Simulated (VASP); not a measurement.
# Fe2As (P4/nmm) in VASP: further runs, part 2 of 2

VASP 6.6.1.

## 3. Single point, r2SCAN

The input, POSCAR:

```
Fe2As
1.0
    3.6479590000      0.0000000000      0.0000000000
    0.0000000000      3.6479590000      0.0000000000
    0.0000000000      0.0000000000      6.0075160000
Fe As
4 2
Direct
    0.0000000000      0.0000000000      0.0000000000
    0.5000000000      0.5000000000      0.0000000000
    0.0000000000      0.5000000000      0.3300000000
    0.5000000000      0.0000000000      0.6700000000
    0.0000000000      0.5000000000      0.7350000000
    0.5000000000      0.0000000000      0.2650000000
```

The input, INCAR.step1:

```
SYSTEM = Fe2As
ALGO = Normal
EDIFF = 1E-4
ENCUT = 520
GGA = PE
ISMEAR = -1
ISYM = 0
LASPH = .True.
LCHARG = .False.
LREAL = .False.
LWAVE = .True.
NBANDS = 30
NELM = 100
PREC = Accurate
SIGMA = 0.0998
```

The input, INCAR.step2:

```
SYSTEM = Fe2As
ALGO = Normal
EDIFF = 1E-6
ENCUT = 520
ISIF = 2
ISMEAR = -1
ISTART = 1
ISYM = 0
LASPH = .True.
LCHARG = .True.
LELF = .True.
LMIXTAU = .True.
LREAL = .False.
LVHAR = .True.
LWAVE = .False.
METAGGA = R2SCAN
NBANDS = 30
NELM = 100
PREC = Accurate
SIGMA = 0.0998
```

The input, KPOINTS:

```
k-points
0
Gamma
  5 5 3
  0 0 0
```

Potentials or basis: VASP PAW PBE potentials, release 64 (Fe, As).

Launch:

```
> cat potpaw_PBE.64/Fe/POTCAR potpaw_PBE.64/As/POTCAR > POTCAR
> cp INCAR.step1 INCAR
> mpirun -np 1 vasp_std > vasp.out
> cp INCAR.step2 INCAR
> mpirun -np 1 vasp_std > vasp.out
```

OUTCAR:

```text
SYSTEM = Fe2As
   EDIFF = 1E-6
   ENCUT = 520
   ISIF = 2
   ISMEAR = -1
   ISTART = 1
   ISYM = 0
   LASPH = .True.
   LREAL = .False.
   METAGGA = R2SCAN
   NELM = 100
   PREC = Accurate

 ion  position               nearest neighbor table
   1  0.000  0.000  0.000-   5 2.42   6 2.42   5 2.42   6 2.42   2 2.58   2 2.58   2 2.58   2 2.58
                             3 2.69   4 2.69   3 2.69   4 2.69
   2  0.500  0.500  0.000-   5 2.42   6 2.42   6 2.42   5 2.42   1 2.58   1 2.58   1 2.58   1 2.58
                             3 2.69   3 2.69   4 2.69   4 2.69
   3  0.000  0.500  0.330-   5 2.43   6 2.61   6 2.61   6 2.61   6 2.61   1 2.69   2 2.69   2 2.69
                             1 2.69
   4  0.500  0.000  0.670-   6 2.43   5 2.61   5 2.61   5 2.61   5 2.61   1 2.69   1 2.69   2 2.69
                             2 2.69
   5  0.000  0.500  0.735-   1 2.42   2 2.42   1 2.42   2 2.42   3 2.43   4 2.61   4 2.61   4 2.61
                             4 2.61
   6  0.500  0.000  0.265-   1 2.42   2 2.42   2 2.42   1 2.42   4 2.43   3 2.61   3 2.61   3 2.61
                             3 2.61

IMPORTANT INFORMATION: All symmetrisations will be switched off!
NOSYMM: (Re-)initialisation of all symmetry stuff for point group C_1.

----------------------------------------------------------------------------------------

                                     Primitive cell

  volume of cell :      79.9456

  direct lattice vectors                    reciprocal lattice vectors
     3.647959000  0.000000000  0.000000000     0.274125888  0.000000000  0.000000000
     0.000000000  3.647959000  0.000000000     0.000000000  0.274125888  0.000000000
     0.000000000  0.000000000  6.007516000     0.000000000  0.000000000  0.166458150

  length of vectors
     3.647959000  3.647959000  6.007516000     0.274125888  0.274125888  0.166458150

  position of ions in fractional coordinates (direct lattice)
     0.000000000  0.000000000  0.000000000
     0.500000000  0.500000000  0.000000000
     0.000000000  0.500000000  0.330000000
     0.500000000  0.000000000  0.670000000
     0.000000000  0.500000000  0.735000000
     0.500000000  0.000000000  0.265000000

  ion indices of the primitive-cell ions
   primitive index   ion index
                 1           1
                 2           2
                 3           3
                 4           4
                 5           5
                 6           6

----------------------------------------------------------------------------------------

 KPOINTS: k-points

Automatic generation of k-mesh.
 Grid dimensions read from file:
 generate k-points for:    5    5    3

 Generating k-lattice:

  Cartesian coordinates                     Fractional coordinates (reciprocal lattice)
     0.054825178  0.000000000  0.000000000     0.200000000  0.000000000  0.000000000
     0.000000000  0.054825178  0.000000000     0.000000000  0.200000000  0.000000000
     0.000000000  0.000000000  0.055486050     0.000000000  0.000000000  0.333333333

  Length of vectors
     0.054825178  0.054825178  0.055486050

  Shift w.r.t. Gamma in fractional coordinates (k-lattice)
     0.000000000  0.000000000  0.000000000

 Subroutine IBZKPT returns following result:
 ===========================================

 Found     38 irreducible k-points:

 Following reciprocal coordinates:
            Coordinates               Weight
  0.000000  0.000000  0.000000      1.000000
  0.200000  0.000000  0.000000      2.000000
  0.000000  0.200000  0.000000      2.000000
  0.400000  0.000000  0.000000      2.000000
  0.000000  0.400000  0.000000      2.000000
  0.200000  0.200000  0.000000      2.000000
[... 16 lines left out ...]
  0.200000  0.200000  0.333333      2.000000
 -0.200000  0.200000  0.333333      2.000000
 [... further k-points ...]
   k-points           NKPTS =     38   k-points in BZ     NKDIM =     38   number of bands    NBANDS=     30
   number of dos      NEDOS =    301   number of ions     NIONS =      6
   total plane-waves  NPLWV =  37632
   dimension x,y,z NGX =    28 NGY =   28 NGZ =   48
   dimension x,y,z NGXF=    56 NGYF=   56 NGZF=   96
   ions per type =               4   2
   NGX,Y,Z   is equivalent  to a cutoff of  12.76, 12.76, 13.28 a.u.
   NGXF,Y,Z  is equivalent  to a cutoff of  25.52, 25.52, 26.57 a.u.
 SYSTEM =  Fe2As
   PREC   = accura    normal or accurate (medium, high low for compatibility)
   ISTART =      1    job   : 0-new  1-cont  2-samecut
   ICHARG =      0    charge: 1-file 2-atom 10-const
   ISPIN  =      1    spin polarized calculation?
   LNONCOLLINEAR =      F non collinear calculations
   LSORBIT =      F    spin-orbit coupling
   LASPH  =      T    aspherical Exc in radial PAW
   ENCUT  =  520.0 eV  38.22 Ry    6.18 a.u.   6.78  6.78 11.17*2*pi/ulx,y,z
   NELM   =    100;   NELMIN=  2; NELMDL=  0     # of ELM steps
   EDIFF  = 0.1E-05   stopping-criterion for ELM
   LREAL  =      F    real-space projection
   EDIFFG = 0.1E-04   stopping-criterion for IOM
   NSW    =      0    number of steps for IOM
   IBRION =     -1    ionic relax: 0-MD 1-quasi-New 2-CG
   NFREE  =      0    steps in history (QN), initial steepest desc. (CG)
   ISIF   =      2    stress and relaxation
   ISYM   =      0    0-nonsym 1-usesym 2-fastsym
   POTIM  = 0.5000    time-step for ionic-motion
   TEBEG  =    0.0;   TEEND  =   0.0 temperature during run
   PSTRESS=    0.0 pullay stress
   NELECT =      42.0000    total number of electrons
   NUPDOWN=      -1.0000    fix difference up-down
   EMIN   =  10.00;   EMAX   =-10.00  energy-range for DOS
   EFERMI =   0.00;   METHOD = LEGACY
   ISMEAR =    -1;   SIGMA  =   0.10  broadening in eV -4-tet -1-fermi 0-gaus
   EFERMI_NEDOS =   21; number of points for ismear=-14 and -15
   IALGO  =     38    algorithm
   IMIX   =      4    mixing-type and parameters
     AMIX     =   0.40;   BMIX     =  1.00
     AMIX_MAG =   1.60;   BMIX_MAG =  1.00
  volume/ion in A,a.u.               =      13.32        89.92
  Fermi-wavevector in a.u.,A,eV,Ry     =   1.320970  2.496272 23.741649  1.744962
  Thomas-Fermi vector in A             =   2.450758
   LORBIT       =      0    0 simple, 1 ext, 2 COOP (PROOUT), +10 PAW based schemes
   METAGGA = R2SCAN    functional components
   LHFCALC =     F    Hartree Fock is set to
   AEXX    =    0.0000 exact exchange contribution
   IVDW    =     0    specifies the selected vdW correction
   LEPSILON=     F    determine dielectric tensor
   LRPA    =     F    only Hartree local field effects (RPA)
 non-spin polarized calculation
  energy-cutoff  :      520.00
  volume of cell :       79.95
 maximum number of plane-waves:      2178
   NGX = 13   NGY = 13   NGZ = 23

 number of electron      41.9999999 magnetization

 Free energy of the ion-electron system (eV)
  ---------------------------------------------------
  ext. energy  EPLUGINS =         0.00000000
  ---------------------------------------------------
  free energy    TOTEN  =       -83.91874247 eV

  energy without entropy =      -83.49748683  energy(sigma->0) =      -83.70811465

 E-fermi :   6.4936     XC(G=0): -13.0433

 val. band max:        6.4881427373   @ k =  -0.4000   0.2000   0.0000
 cond. band min:       6.5119640858   @ k =   0.0000   0.2000   0.0000
 fundamental gap:      0.0238213486
 Fermi energy:         6.4936138691

 k-point     1 :       0.0000    0.0000    0.0000
  band No.  band energies     occupation
      1      -7.6578      2.00000
      2      -5.9351      2.00000
      3      -0.5454      2.00000
      4       2.0696      2.00000
      5       2.3880      2.00000
      6       2.3880      2.00000
[... 22 lines left out ...]
     29       9.3621      0.00000
     30      11.4666      0.00000

 k-point     2 :       0.2000    0.0000    0.0000
  band No.  band energies     occupation
      1      -7.2976      2.00000
      2      -5.7814      2.00000
      3      -0.1490      2.00000
      4       1.5473      2.00000
      5       1.6784      2.00000
      6       2.3940      2.00000
[... 718 lines left out ...]
 k-point    24 :      -0.2000    0.2000    0.3333
  band No.  band energies     occupation
      1      -6.6699      2.00000
      2      -6.0120      2.00000
      3       0.2821      2.00000
      4       0.8630      2.00000
      5       1.8242      2.00000
      6       1.8708      2.00000
[... 22 lines left out ...]
     29      11.4722      0.00000
     30      12.8732      0.00000

 [... further k-points ...]

------------------------ aborting loop because EDIFF is reached ----------------------------------------

  FORCE on cell =-STRESS in cart. coord.  units (eV):
  Direction    XX          YY          ZZ          XY          YZ          ZX
  --------------------------------------------------------------------------------------
  -------------------------------------------------------------------------------------
  Total       -8.0683049     -8.0683117    -12.3224980     -0.0000000      0.0000000      0.0000000
  in kB     -161.6955438   -161.6956797   -246.9531138     -0.0000002      0.0000003      0.0000001
  external PRESSURE =    -190.1147791 kB  Pullay stress =       0.0000000 kB

 VOLUME and BASIS-vectors are now :
 -----------------------------------------------------------------------------
  energy-cutoff  :      520.00
  volume of cell :       79.95
      direct lattice vectors                 reciprocal lattice vectors
     3.647959000  0.000000000  0.000000000     0.274125888  0.000000000  0.000000000
     0.000000000  3.647959000  0.000000000     0.000000000  0.274125888  0.000000000
     0.000000000  0.000000000  6.007516000     0.000000000  0.000000000  0.166458150

 POSITION                                       TOTAL-FORCE (eV/Angst)
 -----------------------------------------------------------------------------------
      0.00000      0.00000      0.00000        -0.000000      0.000000     -0.000014
      1.82398      1.82398      0.00000        -0.000000      0.000000     -0.000018
      0.00000      1.82398      1.98248        -0.000000      0.000000      0.036049
      1.82398      0.00000      4.02504        -0.000000      0.000000     -0.036038
      0.00000      1.82398      4.41552         0.000000     -0.000000      0.071578
      1.82398      0.00000      1.59199         0.000000     -0.000000     -0.071557
 -----------------------------------------------------------------------------------
    total drift:                                0.000000     -0.000000     -0.000037

  FREE ENERGIE OF THE ION-ELECTRON SYSTEM (eV)
  ---------------------------------------------------
  free  energy   TOTEN  =       -83.9187424667 eV

  energy  without entropy=      -83.4974868250  energy(sigma->0) =      -83.70811465
```

It took 6 min on 1 thread of AMD EPYC 7R13 (Zen 3), shared host; peak memory 0.21 GiB.

What came out:

```yaml
Free_energy: -83.9187 eV
Pressure: -19.0 GPa
Largest_force: 0.072 eV/Å
Band_gap_on_the_k_mesh: zero (bands 21 and 22 overlap by 0.22 eV)
```

Forces in eV/Å, atoms in the order of the input:
```
Fe   0.000  0.000  0.000
Fe   0.000  0.000  0.000
Fe   0.000  0.000  0.036
Fe   0.000  0.000 -0.036
As   0.000  0.000  0.072
As   0.000  0.000 -0.072
```

Caveat: the stress differs along the axes, from -25 to -16 GPa; the PAW data sets were made with another functional, which shifts forces and pressure a little; the run has no spin polarisation.

The gap in the log of VASP goes by the Fermi energy; the results here count the filled bands.